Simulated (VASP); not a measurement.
# TiHg (P4/mmm) in VASP: single point with PBEsol

Aim: the single point of TiHg with PBEsol.

All numbers are computed with VASP 6.6.1; they aren't measurements. Logs are shortened: lines on timing, memory, paths and dates and some standing lists are left out, and cuts for length are marked.

**1. The cell of the first run**

Symmetry: P4/mmm, No. 123, tetragonal system. The conventional cell has a = 3.009 Å, b = 3.009 Å, c = 4.041 Å, α = 90.00°, β = 90.00°, γ = 90.00°. Within 4.3 Å of Ti (site symmetry 4/mmm) lie 8 Hg at 2.93 Å and 10 Ti at 3.01 to 4.26 Å. Within 4.3 Å of Hg (site symmetry 4/mmm) lie 8 Ti at 2.93 Å and 10 Hg at 3.01 to 4.26 Å.

**2. Single point, PBEsol**

Contents of INCAR:

```
PREC = Accurate ; ENCUT = 500
EDIFF = 1E-6 ; ISMEAR = -1
SIGMA = 0.05 ; LREAL = F
LASPH = T ; NELM = 120
ALGO = Normal ; ISIF = 2
LWAVE = F ; LCHARG = T
GGA = PS ; LELF = T
LVHAR = T ; NBANDS = 19
GGA_COMPAT = F
```

Contents of KPOINTS:

```
Automatic mesh
0
Gamma
  7 7 6
```

Contents of POSCAR:

```
TiHg
1.0
    3.0090000000      0.0000000000      0.0000000000
    0.0000000000      3.0090000000      0.0000000000
    0.0000000000      0.0000000000      4.0410000000
Ti Hg
1 1
Direct
    0.5000000000      0.5000000000      0.5000000000
    0.0000000000      0.0000000000      0.0000000000
```

Potentials or basis: VASP PAW PBE potentials, release 64 (Ti_sv, Hg).

Command:

```console
$ cat potpaw_PBE.64/Ti_sv/POTCAR potpaw_PBE.64/Hg/POTCAR > POTCAR
$ mpirun -np 1 vasp_std > vasp.out
```

OUTCAR:

```text
PREC = Accurate
   ENCUT = 500
   EDIFF = 1E-6
   ISMEAR = -1
   LREAL = F
   LASPH = T
   NELM = 120
   ISIF = 2
   GGA = PS

 ion  position               nearest neighbor table
   1  0.500  0.500  0.500-   2 2.93   2 2.93   2 2.93   2 2.93   2 2.93   2 2.93   2 2.93   2 2.93

   2  0.000  0.000  0.000-   1 2.93   1 2.93   1 2.93   1 2.93   1 2.93   1 2.93   1 2.93   1 2.93

  LATTYP: Found a simple tetragonal cell.
 ALAT       =     3.0090000000
 C/A-ratio  =     1.3429710867

  Lattice vectors:

 A1 = (   3.0090000000,   0.0000000000,   0.0000000000)
 A2 = (   0.0000000000,   3.0090000000,   0.0000000000)
 A3 = (   0.0000000000,   0.0000000000,   4.0410000000)

Analysis of symmetry for initial positions (statically):
=====================================================================
 Subroutine PRICEL returns:
 Original cell was already a primitive cell.

 Routine SETGRP: Setting up the symmetry group for a
 simple tetragonal supercell.

 Subroutine GETGRP returns: Found 16 space group operations
 (whereof 16 operations were pure point group operations)
 out of a pool of 16 trial point group operations.

The static configuration has the point symmetry D_4h.

Analysis of symmetry for dynamics (positions and initial velocities):
=====================================================================
 Subroutine PRICEL returns:
 Original cell was already a primitive cell.

 Routine SETGRP: Setting up the symmetry group for a
 simple tetragonal supercell.

 Subroutine GETGRP returns: Found 16 space group operations
 (whereof 16 operations were pure point group operations)
 out of a pool of 16 trial point group operations.

The dynamic configuration has the point symmetry D_4h.

 Subroutine INISYM returns: Found 16 space group operations
 (whereof 16 operations are pure point group operations),
 and found     1 'primitive' translations

----------------------------------------------------------------------------------------

                                     Primitive cell

  volume of cell :      36.5875

  direct lattice vectors                    reciprocal lattice vectors
     3.009000000  0.000000000  0.000000000     0.332336324  0.000000000  0.000000000
     0.000000000  3.009000000  0.000000000     0.000000000  0.332336324  0.000000000
[... 80 lines left out ...]
   LNONCOLLINEAR =      F non collinear calculations
   LSORBIT =      F    spin-orbit coupling
   LASPH  =      T    aspherical Exc in radial PAW
   ENCUT  =  500.0 eV  36.75 Ry    6.06 a.u.   5.49  5.49  7.37*2*pi/ulx,y,z
   NELM   =    120;   NELMIN=  2; NELMDL= -5     # of ELM steps
   EDIFF  = 0.1E-05   stopping-criterion for ELM
   LREAL  =      F    real-space projection
   EDIFFG = 0.1E-04   stopping-criterion for IOM
   NSW    =      0    number of steps for IOM
   IBRION =     -1    ionic relax: 0-MD 1-quasi-New 2-CG
   NFREE  =      0    steps in history (QN), initial steepest desc. (CG)
   ISIF   =      2    stress and relaxation
   ISYM   =      2    0-nonsym 1-usesym 2-fastsym
   POTIM  = 0.5000    time-step for ionic-motion
   TEBEG  =    0.0;   TEEND  =   0.0 temperature during run
   PSTRESS=    0.0 pullay stress
   NELECT =      24.0000    total number of electrons
   NUPDOWN=      -1.0000    fix difference up-down
   EMIN   =  10.00;   EMAX   =-10.00  energy-range for DOS
   EFERMI =   0.00;   METHOD = LEGACY
   ISMEAR =    -1;   SIGMA  =   0.05  broadening in eV -4-tet -1-fermi 0-gaus
   EFERMI_NEDOS =   21; number of points for ismear=-14 and -15
   IALGO  =     38    algorithm
   IMIX   =      4    mixing-type and parameters
     AMIX     =   0.40;   BMIX     =  1.00
     AMIX_MAG =   1.60;   BMIX_MAG =  1.00
  volume/ion in A,a.u.               =      18.29       123.45
  Fermi-wavevector in a.u.,A,eV,Ry     =   1.422441  2.688023 27.529178  2.023338
  Thomas-Fermi vector in A             =   2.543144
   LORBIT       =      0    0 simple, 1 ext, 2 COOP (PROOUT), +10 PAW based schemes
   GGA     = PS    functional components
   LHFCALC =     F    Hartree Fock is set to
   AEXX    =    0.0000 exact exchange contribution
   IVDW    =     0    specifies the selected vdW correction
   LEPSILON=     F    determine dielectric tensor
   LRPA    =     F    only Hartree local field effects (RPA)
 non-spin polarized calculation
  energy-cutoff  :      500.00
  volume of cell :       36.59
 maximum number of plane-waves:       959
 NGX is ok and might be reduce to    24
   NGX = 11   NGY = 11   NGZ = 15

 number of electron      24.0000000 magnetization

 Free energy of the ion-electron system (eV)
  ---------------------------------------------------
  ext. energy  EPLUGINS =         0.00000000
  ---------------------------------------------------
  free energy    TOTEN  =        -9.16088633 eV

  energy without entropy =       -9.13739943  energy(sigma->0) =       -9.14914288

 E-fermi :   6.3320     XC(G=0): -11.9450

 val. band max:        6.3173015860   @ k =   0.2857   0.1429   0.0000
 cond. band min:       6.3750464777   @ k =   0.4286   0.1429   0.1667
 fundamental gap:      0.0577448916
 Fermi energy:         6.3319842769

 k-point     1 :       0.0000    0.0000    0.0000
  band No.  band energies     occupation
      1     -50.5404      2.00000
      2     -27.0550      2.00000
      3     -26.6798      2.00000
      4     -26.6798      2.00000
      5      -3.1471      2.00000
      6      -2.2866      2.00000
[... 505 lines left out ...]
      6      -1.8722      2.00000
[... 11 lines left out ...]
     18      13.0702      0.00000
     19      19.8956      0.00000

 [... further k-points ...]

------------------------ aborting loop because EDIFF is reached ----------------------------------------

  FORCE on cell =-STRESS in cart. coord.  units (eV):
  Direction    XX          YY          ZZ          XY          YZ          ZX
  --------------------------------------------------------------------------------------
  -------------------------------------------------------------------------------------
  Total       -0.5837469     -0.5837469     -0.4556978      0.0000000      0.0000000      0.0000000
  in kB      -25.5624184    -25.5624184    -19.9551154      0.0000000      0.0000000      0.0000000
  external PRESSURE =     -23.6933174 kB  Pullay stress =       0.0000000 kB

 VOLUME and BASIS-vectors are now :
 -----------------------------------------------------------------------------
  energy-cutoff  :      500.00
  volume of cell :       36.59
      direct lattice vectors                 reciprocal lattice vectors
     3.009000000  0.000000000  0.000000000     0.332336324  0.000000000  0.000000000
     0.000000000  3.009000000  0.000000000     0.000000000  0.332336324  0.000000000
     0.000000000  0.000000000  4.041000000     0.000000000  0.000000000  0.247463499

 POSITION                                       TOTAL-FORCE (eV/Angst)
 -----------------------------------------------------------------------------------
      1.50450      1.50450      2.02050         0.000000      0.000000      0.000000
      0.00000      0.00000      0.00000         0.000000      0.000000      0.000000
 -----------------------------------------------------------------------------------
    total drift:                                0.000000      0.000000     -0.000000

  FREE ENERGIE OF THE ION-ELECTRON SYSTEM (eV)
  ---------------------------------------------------
  free  energy   TOTEN  =        -9.1608863265 eV

  energy  without entropy=       -9.1373994295  energy(sigma->0) =       -9.14914288
```

OSZICAR:

```text
N       E                     dE             d eps       ncg     rms          rms(c)
DAV:   1     0.234482319424E+03    0.23448E+03   -0.12754E+04  1528   0.143E+03
DAV:   2     0.499940132738E+01   -0.22948E+03   -0.22341E+03  1535   0.396E+02
DAV:   3    -0.100188804795E+02   -0.15018E+02   -0.14810E+02  2467   0.963E+01
DAV:   4    -0.105300336868E+02   -0.51115E+00   -0.50758E+00  1766   0.138E+01
DAV:   5    -0.105410870628E+02   -0.11053E-01   -0.11052E-01  1731   0.197E+00    0.103E+01
DAV:   6    -0.928931298085E+01    0.12518E+01   -0.45770E+00  1642   0.209E+01    0.360E+00
DAV:   7    -0.918825826353E+01    0.10105E+00   -0.60933E-01  1737   0.737E+00    0.364E+00
DAV:   8    -0.916387923936E+01    0.24379E-01   -0.84149E-02  1707   0.266E+00    0.159E+00
DAV:   9    -0.916077541500E+01    0.31038E-02   -0.10606E-02  1763   0.109E+00    0.164E-01
DAV:  10    -0.916088742060E+01   -0.11201E-03   -0.75156E-04  2137   0.223E-01    0.785E-02
DAV:  11    -0.916088456743E+01    0.28532E-05   -0.13104E-04  1697   0.962E-02    0.180E-02
DAV:  12    -0.916088641792E+01   -0.18505E-05   -0.14588E-05  2012   0.406E-02    0.635E-03
DAV:  13    -0.916088632649E+01    0.91428E-07   -0.16311E-06  1386   0.125E-02
   1 F= -.91608863E+01 E0= -.91491429E+01  d E =-.234869E-01
```

stdout:

```text
POSCAR found type information on POSCAR TiHg
 POSCAR found :  2 types and       2 ions
 scaLAPACK will be used
 -----------------------------------------------------------------------------
|                                                                             |
|                                                                             |
|     You enforced a specific xc type in the INCAR file but a different       |
|     I HOPE YOU KNOW WHAT YOU ARE DOING!                                     |
|                                                                             |
 -----------------------------------------------------------------------------

 LDA part: xc-table for (Slater+PW92), standard interpolation
 POSCAR, INCAR and KPOINTS ok, starting setup
 FFT: planning ... GRIDC
 FFT: planning ... GRID_SOFT
 FFT: planning ... GRID
 WAVECAR not read
 entering main loop
```

It took 44 s on 1 thread of Intel Xeon 8259CL, shared host; peak memory 0.16 GiB.

What came out:

| Item | Value |
| --- | --- |
| Free energy | -9.1609 eV |
| Pressure | -2.4 GPa |
| Band gap on the k mesh | zero (bands 12 and 13 overlap by 0.81 eV) |

Stress tensor (GPa, compression positive):
```
-2.56  0.00  0.00
 0.00 -2.56  0.00
 0.00  0.00 -2.00
```

Caveat: the PAW data sets were made with another functional, which shifts forces and pressure a little; spin-orbit coupling is left out, which moves the levels of the heavy elements.
